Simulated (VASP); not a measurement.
## LaCo2P2: magnetic moments, functional by functional

Aim: the magnetic moments of LaCo2P2 at several levels of theory. The starting structure is a computed structure from the Materials Project. The reference starts from ferromagnetic moments.

Program: VASP 6.6.1. Level of theory: Kohn-Sham DFT with plane waves and PAW; PBEsol, LDA, PBE, r2SCAN, PBEsol + spin-orbit coupling and HSE06. Results are calculated unless marked as measured.

## 1. Set-up

The structure is tetragonal, space group I4/mmm (No. 139). The conventional cell has a = 3.800 Å, b = 3.800 Å, c = 11.014 Å, α = 90.00°, β = 90.00°, γ = 90.00°. La has 8 P at 3.15 Å and 8 Co at 3.35 Å nearest. Nearest to Co lie 4 P at 2.20 Å and 4 Co at 2.69 Å and 4 La at 3.35 Å. Nearest to P lie 4 Co at 2.20 Å and 4 La at 3.15 Å. Farther neighbours are not listed.

## 2. Run with PBEsol

PBEsol restores the gradient expansion of exchange and is tuned for the cells of solids.

INCAR reads:

```
SYSTEM = LaCo2P2
PREC = Accurate
ENCUT = 400
EDIFF = 1E-07
NELM = 200
ISMEAR = 1
SIGMA = 0.15
LREAL = .FALSE.
ALGO = Normal
GGA = PS
NBANDS = 31
ISPIN = 2
MAGMOM = 0 2.4 2.4 0 0
LASPH = .TRUE.
LMAXMIX = 6
AMIX = 0.2
BMIX = 1E-04
AMIX_MAG = 0.8
BMIX_MAG = 1E-04
LORBIT = 11
LWAVE = .FALSE.
LCHARG = .FALSE.
KPAR = 8
```

POSCAR reads:

```
LaCo2P2
1.0
   -3.8003786470      0.0000000000      0.0000000000
    0.0000000000      3.8003786470      0.0000000000
    1.9001893235     -1.9001893235     -5.5070500327
La Co P
1 2 2
Direct
    0.0000000000      0.0000000000      0.0000000000
    0.2500000000      0.7500000000      0.5000000000
    0.7500000000      0.2500000000      0.5000000000
    0.3503490900      0.3503490900      0.7006981800
    0.6496509100      0.6496509100      0.2993018200
```

KPOINTS reads:

```
Automatic mesh
0
Gamma
8 8 8
0 0 0
```

Potentials, in the order of the species: La, Co and P (PBE family, release 64).

Run with:

```sh
> mpirun -np 8 vasp_std
```

The program printed:

```text
[banner, memory and clock lines left out]
running    8 mpi-ranks, on    1 nodes
 distrk:  each k-point on    1 cores,    8 groups
 distr:  one band on    1 cores,    1 groups

 POSCAR found type information on POSCAR LaCoP
 POSCAR found :  3 types and       5 ions
|                                                                             |
|           W    W    AA    RRRRR   N    N  II  N    N   GGGG   !!!           |
|           W    W   A  A   R    R  NN   N  II  NN   N  G    G  !!!           |
|           W    W  A    A  R    R  N N  N  II  N N  N  G       !!!           |
|           W WW W  AAAAAA  RRRRR   N  N N  II  N  N N  G  GGG   !            |
|           WW  WW  A    A  R   R   N   NN  II  N   NN  G    G                |
|           W    W  A    A  R    R  N    N  II  N    N   GGGG   !!!           |
|                                                                             |
|     For optimal performance we recommend to set                             |
|       NCORE = 2 up to number-of-cores-per-socket                            |
|     NCORE specifies how many cores store one orbital (NPAR=cpu/NCORE).      |
|     This setting can greatly improve the performance of VASP for DFT.       |
|     The default, NCORE=1 might be grossly inefficient on modern             |
|     multi-core architectures or massively parallel machines. Do your        |
|     Unfortunately you need to use the default for GW and RPA                |
|     calculations (for HF NCORE is supported but not extensively tested      |
|     yet).                                                                   |
|                                                                             |

|                                                                             |
|               ----> ADVICE to this user running VASP <----                  |
|                                                                             |
|     You enforced a specific xc type in the INCAR file but a different       |
|     [... a line on the potential file left out ...]
|     I HOPE YOU KNOW WHAT YOU ARE DOING!                                     |
|                                                                             |

 LDA part: xc-table for (Slater+PW92), standard interpolation
 POSCAR, INCAR and KPOINTS ok, starting setup
 FFT: planning ... GRIDC
 FFT: planning ... GRID_SOFT
 FFT: planning ... GRID
 WAVECAR not read
 entering main loop
       N       E                     dE             d eps       ncg     rms          rms(c)
DAV:   1     0.258986512534E+03    0.25899E+03   -0.12485E+04  7804   0.141E+03
DAV:   2    -0.324947519644E+01   -0.26224E+03   -0.23802E+03  7524   0.277E+02
DAV:   3    -0.391665460841E+02   -0.35917E+02   -0.33388E+02  8925   0.116E+02
DAV:   4    -0.421445047759E+02   -0.29780E+01   -0.29186E+01 13120   0.325E+01
DAV:   5    -0.422625393744E+02   -0.11803E+00   -0.11768E+00 11139   0.617E+00    0.268E+01
DAV:   6    -0.468269452645E+02   -0.45644E+01   -0.11073E+02 12712   0.114E+02    0.300E+01
DAV:   7    -0.377404568595E+02    0.90865E+01   -0.28210E+01 11123   0.654E+01    0.102E+01
DAV:   8    -0.378521001651E+02   -0.11164E+00   -0.10052E+01 12898   0.186E+01    0.747E+00
DAV:   9    -0.377869655113E+02    0.65135E-01   -0.18758E+00 12192   0.109E+01    0.227E+00
DAV:  10    -0.377287979498E+02    0.58168E-01   -0.25566E-01 12835   0.417E+00    0.145E+00
DAV:  11    -0.377186568415E+02    0.10141E-01   -0.38683E-02 12193   0.123E+00    0.797E-01
DAV:  12    -0.377181628059E+02    0.49404E-03   -0.86225E-03 12745   0.662E-01    0.375E-01
DAV:  13    -0.377188183788E+02   -0.65557E-03   -0.25946E-03 12216   0.383E-01    0.190E-01
DAV:  14    -0.377190174784E+02   -0.19910E-03   -0.95212E-04 12413   0.227E-01    0.925E-02
DAV:  15    -0.377191015874E+02   -0.84109E-04   -0.21519E-04 13523   0.680E-02    0.657E-02
DAV:  16    -0.377191793090E+02   -0.77722E-04   -0.14927E-04 11823   0.772E-02    0.316E-02
DAV:  17    -0.377191850772E+02   -0.57682E-05   -0.37022E-05 14245   0.382E-02    0.202E-02
DAV:  18    -0.377191953009E+02   -0.10224E-04   -0.41641E-05 11701   0.361E-02    0.136E-02
DAV:  19    -0.377191955166E+02   -0.21568E-06   -0.74484E-06 12627   0.196E-02    0.696E-03
DAV:  20    -0.377191963705E+02   -0.85389E-06   -0.70074E-06 12013   0.137E-02    0.374E-03
DAV:  21    -0.377191964880E+02   -0.11754E-06   -0.17605E-06 13003   0.695E-03    0.165E-03
DAV:  22    -0.377191964563E+02    0.31726E-07   -0.10879E-07  6289   0.194E-03
   1 F= -.37719196E+02 E0= -.37719132E+02  d E =-.193231E-03  mag=     0.9601
```

It took 47 s on 8 MPI ranks of AMD EPYC 9R45, shared host; peak memory 2.7 GiB; 6.1 min of CPU time.

Lines that name or quote the potential files are left out of all logs, and their timing lines are given in words.

OUTCAR, selected parts (step 2):

```text
ion  position               nearest neighbor table
   1  0.000  0.000  0.000-   5 3.15   5 3.15   5 3.15   4 3.15   5 3.15   4 3.15   4 3.15   4 3.15
                             3 3.35   2 3.35   3 3.35   2 3.35   3 3.35   3 3.35   2 3.35   2 3.35
   2  0.250  0.750  0.500-   4 2.20   4 2.20   5 2.20   5 2.20   3 2.69   3 2.69   3 2.69   3 2.69
                             1 3.35   1 3.35   1 3.35   1 3.35
   3  0.750  0.250  0.500-   4 2.20   4 2.20   5 2.20   5 2.20   2 2.69   2 2.69   2 2.69   2 2.69
                             1 3.35   1 3.35   1 3.35   1 3.35
   4  0.350  0.350  0.701-   2 2.20   3 2.20   2 2.20   3 2.20   1 3.15   1 3.15   1 3.15   1 3.15

  LATTYP: Found a body centered tetragonal cell.
 ALAT       =     3.8003786470
 C/A-ratio  =     2.8981586017

 Subroutine GETGRP returns: Found 16 space group operations
 (whereof 16 operations were pure point group operations)

The static configuration has the point symmetry D_4h.

 Found     59 irreducible k-points:

   k-points           NKPTS =     59   k-points in BZ     NKDIM =     59   number of bands    NBANDS=     31

   dimension x,y,z NGX =    28 NGY =   28 NGZ =   40
   dimension x,y,z NGXF=    56 NGYF=   56 NGZF=   80

   ENCUT  =  400.0 eV  29.40 Ry    5.42 a.u.   6.20  6.20  9.99*2*pi/ulx,y,z

   NELECT =      39.0000    total number of electrons

 k-points in reciprocal lattice and weights: Automatic mesh
   0.00000000  0.00000000  0.00000000       0.002
   0.12500000  0.00000000 -0.00000000       0.016
   0.25000000  0.00000000 -0.00000000       0.016
   0.37500000  0.00000000 -0.00000000       0.016
   0.50000000  0.00000000 -0.00000000       0.008
   0.12500000  0.12500000 -0.00000000       0.016
   0.25000000  0.12500000  0.00000000       0.031
   0.37500000  0.12500000 -0.00000000       0.031
   0.50000000  0.12500000  0.00000000       0.031
[...]
0.12500000  0.12500000  0.37500000       0.008
   0.00000000  0.00000000  0.50000000       0.002

 average (electrostatic) potential at core
       1 -93.6944       2 -78.4238       3 -78.4238       4 -78.7568       5 -78.7568

 E-fermi :   9.9743

 spin component 1
 k-point     1 :       0.0000    0.0000    0.0000
  band No.  band energies     occupation
    ...
     16       8.6431      1.00000
     17       8.8609      1.00000
     18       8.8609      1.00000
     19       9.1843      1.00000
     20       9.2398      1.00000
     21      11.5164     -0.00000
     22      11.5164     -0.00000
     23      11.9809     -0.00000
     24      12.1361     -0.00000
     25      12.4558     -0.00000
    ...

 k-point     2 :       0.1250    0.0000   -0.0000
  band No.  band energies     occupation
    ...
     16       8.5613      1.00000
     17       8.6763      1.00000
     18       8.7548      1.00000
     19       9.3562      1.00000
     20       9.3886      1.00000
     21      11.2845     -0.00000
     22      11.3507     -0.00000
     23      12.1048     -0.00000
     24      12.1605     -0.00000
     25      12.4452     -0.00000
    ...

 k-point     3 :       0.2500    0.0000   -0.0000
  band No.  band energies     occupation
    ...
     16       8.3389      1.00000
     17       8.3447      1.00000
     18       8.5969      1.00000
     19       9.3919      1.00000
     20       9.7772      1.03437
     21      10.8427     -0.00000
     22      11.5214     -0.00000
     23      11.9673     -0.00000
     24      12.2129     -0.00000
     25      12.4251     -0.00000
    ...

 k-point     4 :       0.3750    0.0000   -0.0000
  band No.  band energies     occupation
    ...
     15       7.9224      1.00000
     16       7.9720      1.00000
     17       8.2202      1.00000
     18       8.4649      1.00000
     19       9.5863      1.00078
     20      10.0211      0.24967
     21      10.7851     -0.00000
     22      11.2054     -0.00000
     23      12.0157     -0.00000
     24      12.2968     -0.00000
    ...

 k-point     5 :       0.5000    0.0000   -0.0000
  band No.  band energies     occupation
    ...
     14       7.5302      1.00000
     15       7.7223      1.00000
     16       7.8275      1.00000
     17       8.2029      1.00000
     18       8.3165      1.00000
     19       9.9899      0.41265
     20      10.1490     -0.03485
     21      10.4389     -0.00005
     22      11.0253     -0.00000
     23      12.1895     -0.00000
    ...

 k-point     6 :       0.1250    0.1250   -0.0000
  band No.  band energies     occupation
    ...
     16       8.5013      1.00000
     17       8.5832      1.00000
     18       8.7271      1.00000
     19       9.4301      1.00000
     20       9.5533      1.00026
     21      10.7243     -0.00000
     22      11.6843     -0.00000
     23      12.0379     -0.00000
     24      12.2247     -0.00000
     25      12.3703     -0.00000
    ...

  Total       -2.2273162     -2.2273162     -1.2386402      0.0000000      0.0000000      0.0000000
  in kB      -44.8662419    -44.8662419    -24.9507156      0.0000000      0.0000000      0.0000000
  external PRESSURE =     -38.2277331 kB  Pullay stress =       0.0000000 kB

  energy-cutoff  :      400.00
  volume of cell :       79.54
      direct lattice vectors                 reciprocal lattice vectors
    -3.800378647  0.000000000  0.000000000    -0.263131675  0.000000000 -0.090792711
     0.000000000  3.800378647  0.000000000     0.000000000  0.263131675 -0.090792711
     1.900189324 -1.900189324 -5.507050033     0.000000000  0.000000000 -0.181585421

 POSITION                                       TOTAL-FORCE (eV/Angst)
 -----------------------------------------------------------------------------------
      0.00000      0.00000      0.00000         0.000000      0.000000      0.000000
      0.00000      1.90019     -2.75353        -0.000000     -0.000000      0.000000
     -1.90019      0.00000     -2.75353         0.000000      0.000000      0.000000
      0.00000      0.00000     -3.85878        -0.000000      0.000000     -0.328453
     -1.90019      1.90019     -1.64827         0.000000     -0.000000      0.328453
 -----------------------------------------------------------------------------------
    total drift:                               -0.000000      0.000000     -0.000000

  FREE ENERGIE OF THE ION-ELECTRON SYSTEM (eV)
  ---------------------------------------------------
  free  energy   TOTEN  =       -37.7191964563 eV

  energy  without entropy=      -37.7190032252  energy(sigma->0) =      -37.71913205

 total charge
# of ion       s       p       d       f       tot
--------------------------------------------------
    1        2.022   5.629   0.746   0.163   8.560
    2        0.461   0.607   7.505   0.000   8.574
    3        0.461   0.607   7.505   0.000   8.574
    4        1.021   1.464   0.000   0.000   2.485
    5        1.021   1.464   0.000   0.000   2.485
--------------------------------------------------
tot          4.987   9.773  15.755   0.163  30.677

 magnetization (x)
# of ion       s       p       d       f       tot
--------------------------------------------------
    1       -0.001   0.001   0.005  -0.003   0.001
    2        0.007  -0.002   0.474   0.000   0.479
    3        0.007  -0.002   0.474   0.000   0.479
    4        0.001   0.006   0.000   0.000   0.007
    5        0.001   0.006   0.000   0.000   0.007
--------------------------------------------------
tot          0.016   0.008   0.952  -0.003   0.973

[... 6 further parts left out ...]
```

The PAW data sets were made with PBE, which is usual practice but a small mismatch for other functionals. At this level the cell is under a tension of 3.8 GPa, so at these settings it is away from equilibrium.

PBEsol: the moments inside the Co spheres have a mean size of 0.48 μB, and the cell carries 0.96 μB, with no gap.

## 3. Run with LDA

LDA, the lowest rung, knows the local density alone.

INCAR: that of step 2 with these lines changed.

```diff
@@ -9,3 +9,3 @@
 ALGO = Normal
-GGA = PS
+GGA = CA
 NBANDS = 31
```

POSCAR is that of step 2.

KPOINTS is that of step 2.

Potentials, in the order of the species: La, Co and P (LDA family, release 64).

Run with:

```sh
> mpirun -np 8 vasp_std
```

The program printed:

```text
[banner, memory and clock lines left out]
running    8 mpi-ranks, on    1 nodes
[...]
[... a notice as in an earlier step ...]

 LDA part: xc-table for (Slater(with rela. corr.)+CA(PZ))
 , standard interpolation
 POSCAR, INCAR and KPOINTS ok, starting setup
[...]
entering main loop
       N       E                     dE             d eps       ncg     rms          rms(c)
DAV:   1     0.255655981136E+03    0.25566E+03   -0.12505E+04  7820   0.142E+03
DAV:   2    -0.450380827593E+01   -0.26016E+03   -0.23611E+03  7516   0.278E+02
DAV:   3    -0.402760618357E+02   -0.35772E+02   -0.33192E+02  8847   0.116E+02
DAV:   4    -0.431712614290E+02   -0.28952E+01   -0.28310E+01 12977   0.323E+01
[...]
DAV:  17    -0.394502475141E+02   -0.26545E-05   -0.60341E-06 12188   0.205E-02    0.110E-02
DAV:  18    -0.394502479562E+02   -0.44208E-06   -0.15096E-06 12131   0.103E-02    0.528E-03
DAV:  19    -0.394502479925E+02   -0.36269E-07   -0.49576E-07 10091   0.702E-03
   1 F= -.39450248E+02 E0= -.39451501E+02  d E =0.375940E-02  mag=     0.8383
```

Wall time 36 s (8 MPI ranks); peak memory 2.4 GiB.

Parts of OUTCAR (step 3):

```text
  Total       -4.2871347     -4.2871347     -2.4953173      0.0000000     -0.0000000      0.0000000
  in kB      -86.3584728    -86.3584728    -50.2647591      0.0000000     -0.0000000      0.0000000
  external PRESSURE =     -74.3272349 kB  Pullay stress =       0.0000000 kB

 POSITION                                       TOTAL-FORCE (eV/Angst)
 -----------------------------------------------------------------------------------
      0.00000      0.00000      0.00000         0.000000      0.000000     -0.000000
      0.00000      1.90019     -2.75353        -0.000000     -0.000000     -0.000000
     -1.90019      0.00000     -2.75353        -0.000000     -0.000000     -0.000000
      0.00000      0.00000     -3.85878         0.000000     -0.000000     -0.076385
     -1.90019      1.90019     -1.64827        -0.000000      0.000000      0.076385
 -----------------------------------------------------------------------------------
    total drift:                               -0.000000      0.000000     -0.000000

  FREE ENERGIE OF THE ION-ELECTRON SYSTEM (eV)
  ---------------------------------------------------
  free  energy   TOTEN  =       -39.4502479925 eV

  energy  without entropy=      -39.4540073961  energy(sigma->0) =      -39.45150113

 magnetization (x)
# of ion       s       p       d       f       tot
--------------------------------------------------
    1       -0.001   0.001   0.004  -0.003   0.001
    2        0.007  -0.000   0.408   0.000   0.414
    3        0.007  -0.000   0.408   0.000   0.414
    4        0.001   0.005   0.000   0.000   0.006
    5        0.001   0.005   0.000   0.000   0.006
--------------------------------------------------
tot          0.014   0.010   0.820  -0.003   0.841

[... 2 parts as in an earlier step ...]

[... 1 further part left out ...]
[key lines of the parts left out:]
E-fermi :   9.9247
```

LDA: the moments inside the Co spheres have a mean size of 0.41 μB, and the cell carries 0.84 μB, with no gap.

## 4. Run with PBE

PBE, the usual starting point, adds the gradient of the density.

INCAR: that of step 3 with these lines changed.

```diff
@@ -9,3 +9,3 @@
 ALGO = Normal
-GGA = CA
+GGA = PE
 NBANDS = 31
```

POSCAR is that of step 3.

KPOINTS is that of step 3.

The projector-augmented-wave data sets are La, Co and P (PBE family, release 64).

Run with:

```sh
> mpirun -np 8 vasp_std
```

The program printed:

```text
[banner, memory and clock lines left out]
running    8 mpi-ranks, on    1 nodes
[...]
[... a notice as in an earlier step ...]

 LDA part: xc-table for (Slater+PW92), standard interpolation
 POSCAR, INCAR and KPOINTS ok, starting setup
[...]
entering main loop
       N       E                     dE             d eps       ncg     rms          rms(c)
DAV:   1     0.262528064409E+03    0.26253E+03   -0.12523E+04  7812   0.141E+03
DAV:   2     0.100997059893E+00   -0.26243E+03   -0.23798E+03  7516   0.277E+02
DAV:   3    -0.357338472015E+02   -0.35835E+02   -0.33329E+02  8900   0.116E+02
DAV:   4    -0.387012889901E+02   -0.29674E+01   -0.29095E+01 13072   0.325E+01
[...]
DAV:  19    -0.347806816879E+02    0.19911E-06   -0.20632E-07  7721   0.311E-03    0.220E-03
DAV:  20    -0.347806815177E+02    0.17018E-06   -0.13673E-07  6466   0.327E-03    0.958E-04
DAV:  21    -0.347806814662E+02    0.51500E-07   -0.50447E-08  5023   0.220E-03
   1 F= -.34780681E+02 E0= -.34780348E+02  d E =-.100189E-02  mag=     0.9754
```

It took 43 s on 8 MPI ranks; peak memory 2.7 GiB; 5.6 min of CPU time.

From OUTCAR (step 4):

```text
  Total        0.5754276      0.5754276      1.1290512      0.0000000     -0.0000000      0.0000000
  in kB       11.5912026     11.5912026     22.7431951      0.0000000     -0.0000000      0.0000000
  external PRESSURE =      15.3085334 kB  Pullay stress =       0.0000000 kB

 POSITION                                       TOTAL-FORCE (eV/Angst)
 -----------------------------------------------------------------------------------
      0.00000      0.00000      0.00000        -0.000000      0.000000      0.000000
      0.00000      1.90019     -2.75353         0.000000     -0.000000      0.000000
     -1.90019      0.00000     -2.75353        -0.000000      0.000000      0.000000
      0.00000      0.00000     -3.85878        -0.000000      0.000000     -0.533660
     -1.90019      1.90019     -1.64827         0.000000     -0.000000      0.533660
 -----------------------------------------------------------------------------------
    total drift:                               -0.000000      0.000000     -0.000000

  FREE ENERGIE OF THE ION-ELECTRON SYSTEM (eV)
  ---------------------------------------------------
  free  energy   TOTEN  =       -34.7806814662 eV

  energy  without entropy=      -34.7796795790  energy(sigma->0) =      -34.78034750

 magnetization (x)
# of ion       s       p       d       f       tot
--------------------------------------------------
    1       -0.000   0.001   0.004  -0.004   0.000
    2        0.007  -0.003   0.486   0.000   0.490
    3        0.007  -0.003   0.486   0.000   0.490
    4        0.001   0.007   0.000   0.000   0.008
    5        0.001   0.007   0.000   0.000   0.008
--------------------------------------------------
tot          0.017   0.007   0.975  -0.004   0.996

[... 2 parts as in an earlier step ...]

[... 1 further part left out ...]
[key lines of the parts left out:]
E-fermi :  10.1015
```

PBE: the moments inside the Co spheres have a mean size of 0.49 μB, and the cell carries 0.98 μB, with no gap.

[end of part 1 of 2]

[Lines on the potential files, build, host, timing and source positions are cut from VASP's logs without a mark.]

[Logs are printed without paths, hosts, clocks, repeated set-up lines and the standing remarks that a program may print on its own settings, such as how far it seeks lower states.]

[Hosts, paths, dates, database ids (printed as entryN), source tags and the programs' standing remarks are cut or masked in the printed files.]
